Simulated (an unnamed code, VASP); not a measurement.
**Cross-check of TaSe2 between VASP and the unnamed code**

Wanted: the spread between two codes on one cell, functional and k mesh. The cell is taken from a series of runs on this material, whose earlier steps may have relaxed, scaled, displaced or heated it; both programs get it as it stands.

Main program and level: unnamed code; plane waves, with VASP 6.6.1 beside it; PBEsol.

## Step 1: The starting structure

The structure is hexagonal, space group P6_3/mmc (No. 194). Conventional cell: a = 3.417 Å, b = 3.417 Å, c = 12.649 Å, α = 90.00°, β = 90.00°, γ = 120.00°. Nearest to Ta lie 6 Se at 2.58 Å. Se has 3 Ta at 2.58 Å nearest. Farther neighbours and most contacts between anions are not listed.

## Step 2: unnamed code: zone-centre phonons, PBEsol

The unnamed code runs on its default PAW (the set named soft_2) files.

Second derivatives magnify differences that forces hide, and they need a tight electronic threshold.

File input.yaml:

```yaml
crystal:
  lattice:
    - [3.4166726927, 0.0, 0.0]
    - [-1.7083363463, 2.9589253483, 0.0]
    - [0.0, 0.0, 12.6489327002]
  atoms:
    - { symbol: Ta, position: [0.0, 0.0, 0.25] }
    - { symbol: Ta, position: [0.0, 0.0, 0.75] }
    - { symbol: Se, position: [0.3333333333, 0.6666666667, 0.1179539521] }
    - { symbol: Se, position: [0.6666666667, 0.3333333333, 0.6179539521] }
    - { symbol: Se, position: [0.3333333333, 0.6666666667, 0.3820460479] }
    - { symbol: Se, position: [0.6666666667, 0.3333333333, 0.8820460479] }
kpoints:
  mp_grid: { grid: [15, 15, 4] }
hamiltonian:
  xc: pbesol
scf:
  occupations: { method: methfessel_paxton, width: 0.2 }
output:
  eigenvalues: true
phonons:
  method: fd
  supercell: [1, 1, 1]
  amplitude: 0.01
```

Started as:

```sh
$ dft run input.yaml --threads 16 --pin off --max-ram 61440MiB --backend cuda --events-out ev --progress --plain --runs-dir out --max-vram 78GiB
```

The log of the run:

```text
Engine: dft, aarch64-unknown-linux-gnu
Pseudopotentials: kind: paw
Pseudopotential: Ta, paw, valence charge 13, recommended cutoff 420 eV (normal), Ta.paw
Pseudopotential: Se, paw, valence charge 16, recommended cutoff 420 eV (normal), Se.paw
Functional definition: PBEsol
  exchange = pbesol_x
  correlation = pbesol_c
device memory: the entry about to start is reckoned to put 7.2 GiB on a device that reports 171.5 GiB free (of which the cap on the GPU budget leaves the run 78.0 GiB)
GPU FFT provider: cuFFT
GPU libraries: cuBLAS 13.8.1, cuFFT 12.4.0, cuSOLVER 12.3.2
GPU matrix products: emulated (plane waves: as basis.precision tells), large ones in fixed point in workspaces of 1.00 GiB
Crystal: 6 atoms, lattice volume = 127.877 Å³
Basis set: ecut = 420 eV, 2467 PW (Γ), exchange–correlation on 48×48×180 points (8 copies of the dense FFT grid, shifted against one another)
[...]
k-points: 81 of 900
[...]
SCF 1 converged in 8 iterations: F = -41314.859961 eV  dr2 = 5.17e-10
[...]
k-points: 339 of 900 (time reversal used)
[...]
SCF 2 converged in 6 iterations: F = -41314.859302 eV  dr2 = 4.90e-11
[...]
k-points: 100 of 900 (time reversal used)
[...]
SCF 3 converged in 8 iterations: F = -41314.858973 eV  dr2 = 3.61e-11
[...]
k-points: 248 of 900 (time reversal used)
[...]
SCF 4 converged in 8 iterations: F = -41314.859540 eV  dr2 = 2.08e-11
[...]
SCF 5 converged in 5 iterations: F = -41314.859547 eV  dr2 = 6.70e-11
[...]
SCF converged after 8 iterations
[...]
ASR residual: 3.763e-3 → 0.000e0 eV/Å²; symmetrization residual: 1.100e-3 eV/Å²
  largest component of a force at the reference: 1.4e-4 eV/Å
  ASR residual per site (eV/Å²): 3.76e-3 3.76e-3 1.61e-3 1.61e-3 1.61e-3 1.61e-3
  Γ frequencies (cm⁻¹): 0.00 0.00 0.00 20.95 20.95 31.83 135.13 135.13 136.76 136.76 205.01 205.01 207.18 207.18 228.61 233.52 243.36 266.90
  density of states and harmonic sums: on the 21×21×5 q-mesh, interpolated from the force constants of a 1×1×1 supercell (no non-analytic term)
  largest difference from the sums on the solved wave vectors: F 2.18e-1 eV, S 4.77e-4 and C_V 2.58e-4 eV/K
  zero-point energy: 0.173406 eV/cell   skipped modes (ω ≤ 0): 3   left out of the sums: 7.56e-5 of the cell's modes: C_V's classical limit lies that fraction below 3 k_B per atom; for a crystal, a wire or a layer, F and S can be off by more, and a phonons.interpolated_qmesh denser along its periods is the remedy for the sampling
```

Elapsed: 8 s, on 1 × NVIDIA GB200 (shared by up to 2 runs) with 16 threads of Arm Neoverse V2, shared host; peak memory 1.9 GiB.

## Step 3: VASP: zone-centre phonons, PBEsol

The same cell, functional, mesh and smearing now go to VASP, with its own data sets.

Lines of VASP's logs that name or quote its potential files are left out.

File INCAR:

```
SYSTEM = TaSe2
PREC = Accurate
ENCUT = 500
EDIFF = 1E-08
NELM = 120
ISMEAR = 1
SIGMA = 0.2
LREAL = .FALSE.
ALGO = Normal
GGA = PS
NBANDS = 29
LASPH = .TRUE.
LORBIT = 11
LWAVE = .FALSE.
LCHARG = .FALSE.
ISIF = 2
IBRION = 8
GGA_COMPAT = .FALSE.
KPAR = 2
```

File POSCAR:

```
TaSe2
1.0
    3.4166726927      0.0000000000      0.0000000000
   -1.7083363463      2.9589253483      0.0000000000
    0.0000000000      0.0000000000     12.6489327002
Ta Se
2 4
Direct
    0.0000000000      0.0000000000      0.2500000000
    0.0000000000      0.0000000000      0.7500000000
    0.3333333333      0.6666666667      0.1179539521
    0.6666666667      0.3333333333      0.6179539521
    0.3333333333      0.6666666667      0.3820460479
    0.6666666667      0.3333333333      0.8820460479
```

File KPOINTS:

```
Automatic mesh
0
Gamma
15 15 4
0 0 0
```

Potentials, in the order of the species: Ta_pv and Se (PBE family, release 64).

Started as:

```sh
$ mpirun -np 2 vasp_std
```

The log of the run:

```text
[banner, memory and clock lines left out]
running    2 mpi-ranks, on    1 nodes
 distrk:  each k-point on    1 cores,    2 groups
 distr:  one band on    1 cores,    1 groups

 POSCAR found type information on POSCAR TaSe
 POSCAR found :  2 types and       6 ions
|                                                                             |
|               ----> ADVICE to this user running VASP <----                  |
|                                                                             |
|     You enforced a specific xc type in the INCAR file but a different       |
|     [... a line on the potential file left out ...]
|     I HOPE YOU KNOW WHAT YOU ARE DOING!                                     |
|                                                                             |

 LDA part: xc-table for (Slater+PW92), standard interpolation
 POSCAR, INCAR and KPOINTS ok, starting setup
 FFT: planning ... GRIDC
 FFT: planning ... GRID_SOFT
 FFT: planning ... GRID
 WAVECAR not read
 entering main loop
       N       E                     dE             d eps       ncg     rms          rms(c)
DAV:   1     0.340235969838E+03    0.34024E+03   -0.22714E+04  4914   0.142E+03
DAV:   2    -0.266346425029E+02   -0.36687E+03   -0.35677E+03  5727   0.339E+02
DAV:   3    -0.472109324306E+02   -0.20576E+02   -0.20123E+02  5865   0.729E+01
DAV:   4    -0.476406371569E+02   -0.42970E+00   -0.42678E+00  5815   0.103E+01
DAV:   5    -0.476491005952E+02   -0.84634E-02   -0.84509E-02  5985   0.134E+00    0.224E+01
DAV:   6    -0.458145913709E+02    0.18345E+01   -0.83764E+00  5589   0.147E+01    0.105E+01
DAV:   7    -0.455947134599E+02    0.21988E+00   -0.25691E+00  5646   0.656E+00    0.392E+00
DAV:   8    -0.455054262832E+02    0.89287E-01   -0.39015E-01  5972   0.342E+00    0.687E-01
DAV:   9    -0.455045349265E+02    0.89136E-03   -0.28885E-02  5915   0.815E-01    0.294E-01
DAV:  10    -0.455036727561E+02    0.86217E-03   -0.11458E-02  6062   0.591E-01    0.128E-01
DAV:  11    -0.455035390258E+02    0.13373E-03   -0.20004E-03  5866   0.232E-01    0.694E-02
DAV:  12    -0.455035291574E+02    0.98684E-05   -0.13800E-04  6088   0.716E-02    0.199E-02
DAV:  13    -0.455035353355E+02   -0.61781E-05   -0.92145E-06  5526   0.182E-02    0.366E-03
DAV:  14    -0.455035353239E+02    0.11591E-07   -0.10583E-06  6597   0.386E-03    0.134E-03
DAV:  15    -0.455035353415E+02   -0.17607E-07   -0.19365E-07  5464   0.202E-03    0.542E-04
DAV:  16    -0.455035353714E+02   -0.29934E-07   -0.18499E-08  3982   0.634E-04    0.302E-04
DAV:  17    -0.455035353700E+02    0.14829E-08   -0.23709E-09  3519   0.269E-04
   1 F= -.45503535E+02 E0= -.45500677E+02  d E =-.857645E-02
 Linear response reoptimize wavefunctions to high precision
DAV:   1    -0.455035353744E+02   -0.44383E-08   -0.19480E-09  3678   0.210E-04
DAV:   2    -0.455035353744E+02   -0.27285E-10   -0.29055E-10  3494   0.906E-05
 Linear response DOF=           4
 Linear response progress:
  Degree of freedom:   1/  4
       N       E                     dE             d eps       ncg     rms          rms(c)
RMM:   1    -0.145674993730E+00   -0.14567E+00    0.12303E+01 20138   0.225E+01
RMM:   2    -0.174985001593E+00   -0.29310E-01   -0.42161E-02 29326   0.131E+00    0.125E-01
RMM:   3    -0.174724629597E+00    0.26037E-03   -0.38260E-03 37371   0.251E-01    0.707E-02
RMM:   4    -0.174028556498E+00    0.69607E-03   -0.67516E-04 39367   0.100E-01    0.238E-02
RMM:   5    -0.173877632440E+00    0.15092E-03   -0.18479E-04 41774   0.288E-02    0.165E-02
RMM:   6    -0.173850120057E+00    0.27512E-04   -0.71057E-05 41406   0.146E-02    0.646E-03
RMM:   7    -0.173823641467E+00    0.26479E-04   -0.49825E-05 38176   0.738E-03    0.141E-03
RMM:   8    -0.173821479960E+00    0.21615E-05   -0.25284E-05 42377   0.299E-03    0.520E-04
RMM:   9    -0.173822001216E+00   -0.52126E-06   -0.32920E-05 42419   0.160E-03    0.116E-04
RMM:  10    -0.173820365148E+00    0.16361E-05   -0.10676E-05 44369   0.972E-04    0.669E-05
RMM:  11    -0.173821232177E+00   -0.86703E-06   -0.15196E-05 42826   0.701E-04    0.413E-05
RMM:  12    -0.173821045993E+00    0.18618E-06   -0.74051E-06 40489   0.546E-04    0.159E-05
RMM:  13    -0.173821154557E+00   -0.10856E-06   -0.85593E-06 44752   0.424E-04    0.117E-05
RMM:  14    -0.173820694479E+00    0.46008E-06   -0.24482E-06 43383   0.355E-04    0.683E-06
[...]
RMM:  20    -0.173820731116E+00    0.43146E-07   -0.91165E-07 47141   0.221E-04    0.396E-07
RMM:  21    -0.173820715416E+00    0.15701E-07   -0.84936E-07 45771   0.215E-04    0.706E-07
RMM:  22    -0.173820689448E+00    0.25968E-07   -0.50248E-07 45621   0.211E-04    0.535E-07
RMM:  23    -0.173820694706E+00   -0.52575E-08   -0.45090E-07 47873   0.208E-04    0.314E-07
RMM:  24    -0.173820663950E+00    0.30756E-07   -0.20862E-07 46597   0.206E-04    0.611E-07
RMM:  25    -0.173820657872E+00    0.60784E-08   -0.14767E-07 45762   0.205E-04    0.711E-07
RMM:  26    -0.173820640439E+00    0.17433E-07   -0.15238E-08 47019   0.204E-04    0.128E-06
RMM:  27    -0.173820642235E+00   -0.17966E-08    0.16393E-08 46425   0.203E-04    0.868E-07
 first order change of Fermi-energy  -0.10122E-03
 force on displaced ion       1 direction 1 : -13.294  -0.002  -0.000
 Linear response progress:
  Degree of freedom:   2/  4
       N       E                     dE             d eps       ncg     rms          rms(c)
RMM:   1    -0.201275939805E+00   -0.20128E+00    0.12946E+01  6217   0.230E+01
RMM:   2    -0.232737217142E+00   -0.31461E-01   -0.47099E-02  8591   0.133E+00    0.121E-01
RMM:   3    -0.232547305596E+00    0.18991E-03   -0.72699E-03 10689   0.327E-01    0.748E-02
RMM:   4    -0.232026947427E+00    0.52036E-03   -0.47897E-04 11514   0.118E-01    0.501E-02
RMM:   5    -0.231844325636E+00    0.18262E-03   -0.16807E-04 11503   0.398E-02    0.424E-02
RMM:   6    -0.231456286548E+00    0.38804E-03    0.40994E-06 10867   0.340E-02    0.131E-02
RMM:   7    -0.231395794859E+00    0.60492E-04    0.64312E-06 12151   0.122E-02    0.468E-03
RMM:   8    -0.231396387188E+00   -0.59233E-06    0.54795E-06 10786   0.665E-03    0.110E-03
RMM:   9    -0.231395957892E+00    0.42930E-06    0.10823E-05 11890   0.205E-03    0.555E-04
RMM:  10    -0.231398363188E+00   -0.24053E-05   -0.18706E-06 12315   0.106E-03    0.173E-04
RMM:  11    -0.231397687466E+00    0.67572E-06    0.20055E-06 12264   0.590E-04    0.623E-05
RMM:  12    -0.231397912831E+00   -0.22537E-06   -0.18530E-07 13193   0.415E-04    0.467E-05
RMM:  13    -0.231397986039E+00   -0.73208E-07   -0.75032E-07 13058   0.336E-04    0.206E-05
RMM:  14    -0.231397918038E+00    0.68001E-07   -0.19766E-07 13386   0.298E-04    0.403E-06
RMM:  15    -0.231397928934E+00   -0.10896E-07   -0.14146E-07 13579   0.270E-04    0.371E-06
RMM:  16    -0.231397940101E+00   -0.11167E-07   -0.31665E-07 13999   0.256E-04    0.194E-06
RMM:  17    -0.231397951227E+00   -0.11126E-07   -0.26857E-07 13978   0.247E-04    0.112E-06
RMM:  18    -0.231397956233E+00   -0.50053E-08   -0.36533E-07 14155   0.242E-04    0.488E-07
RMM:  19    -0.231397933429E+00    0.22803E-07    0.32439E-09 13870   0.239E-04    0.526E-07
RMM:  20    -0.231397935694E+00   -0.22645E-08   -0.84387E-08 13926   0.237E-04    0.319E-07
 first order change of Fermi-energy   0.52181E-03
 force on displaced ion       1 direction 3 :  -0.000   0.000 -19.909
 Linear response progress:
  Degree of freedom:   3/  4
       N       E                     dE             d eps       ncg     rms          rms(c)
RMM:   1    -0.737509800598E-01   -0.73751E-01    0.59244E-02 61943   0.121E+00
RMM:   2    -0.739699325003E-01   -0.21895E-03   -0.28713E-03 43479   0.210E-01    0.858E-02
RMM:   3    -0.741654611743E-01   -0.19553E-03   -0.41022E-04 49957   0.574E-02    0.510E-02
RMM:   4    -0.744685455895E-01   -0.30308E-03   -0.90240E-05 45913   0.392E-02    0.746E-03
RMM:   5    -0.744417501963E-01    0.26795E-04   -0.91408E-06 46993   0.970E-03    0.612E-03
RMM:   6    -0.744374916811E-01    0.42585E-05   -0.11588E-06 49937   0.343E-03    0.534E-03
RMM:   7    -0.744255934315E-01    0.11898E-04   -0.25736E-07 47519   0.302E-03    0.803E-04
RMM:   8    -0.744235920257E-01    0.20014E-05   -0.85677E-07 49124   0.891E-04    0.301E-04
RMM:   9    -0.744239645437E-01   -0.37252E-06   -0.38463E-07 50685   0.342E-04    0.137E-04
RMM:  10    -0.744243374926E-01   -0.37295E-06    0.83545E-09 53988   0.228E-04    0.482E-05
RMM:  11    -0.744243134089E-01    0.24084E-07    0.21186E-07 54347   0.158E-04    0.158E-05
RMM:  12    -0.744243122846E-01    0.11243E-08   -0.37011E-08 57225   0.137E-04    0.499E-06
 first order change of Fermi-energy   0.16016E-05
 force on displaced ion       3 direction 1 :  -6.067   0.003  -0.002
 Linear response progress:
  Degree of freedom:   4/  4
       N       E                     dE             d eps       ncg     rms          rms(c)
RMM:   1    -0.120397804790E+00   -0.12040E+00    0.79057E-02 13722   0.133E+00
RMM:   2    -0.118002818904E+00    0.23950E-02   -0.39384E-03  9707   0.266E-01    0.214E-01
RMM:   3    -0.120034774293E+00   -0.20320E-02   -0.25425E-03 10661   0.165E-01    0.275E-01
RMM:   4    -0.117870011737E+00    0.21648E-02   -0.13578E-03 10180   0.109E-01    0.120E-01
RMM:   5    -0.117968155661E+00   -0.98144E-04   -0.19181E-04  9907   0.440E-02    0.214E-02
RMM:   6    -0.117977503149E+00   -0.93475E-05   -0.12624E-05 10455   0.168E-02    0.665E-03
RMM:   7    -0.117972216503E+00    0.52866E-05   -0.44129E-06 10540   0.673E-03    0.241E-03
RMM:   8    -0.117971628077E+00    0.58843E-06    0.10566E-06 10998   0.253E-03    0.917E-04
RMM:   9    -0.117971493247E+00    0.13483E-06    0.18678E-07 11091   0.814E-04    0.207E-04
RMM:  10    -0.117971953598E+00   -0.46035E-06    0.30328E-07 11504   0.320E-04    0.935E-05
RMM:  11    -0.117972128345E+00   -0.17475E-06    0.89524E-08 11503   0.193E-04    0.333E-05
RMM:  12    -0.117972142844E+00   -0.14499E-07    0.37227E-09 11867   0.139E-04    0.148E-05
RMM:  13    -0.117972143026E+00   -0.18191E-09   -0.25989E-08 12407   0.113E-04    0.368E-06
 first order change of Fermi-energy  -0.17059E+00
 force on displaced ion       3 direction 3 :   0.000  -0.000 -13.137
 Linear response finished
```

(Continued in part 2 of 2.)

[Lines on the potential files, build, host, timing and source positions are cut from VASP's logs without a mark.]

[Logs are printed without paths, hosts, clocks, repeated set-up lines and the standing remarks that a program may print on its own settings, such as how far it seeks lower states.]

[Hosts, paths, dates, database ids (printed as entryN), source tags and the programs' standing remarks are cut or masked in the printed files.]

[VASP runs that did not converge can be left out without a line of their own.]
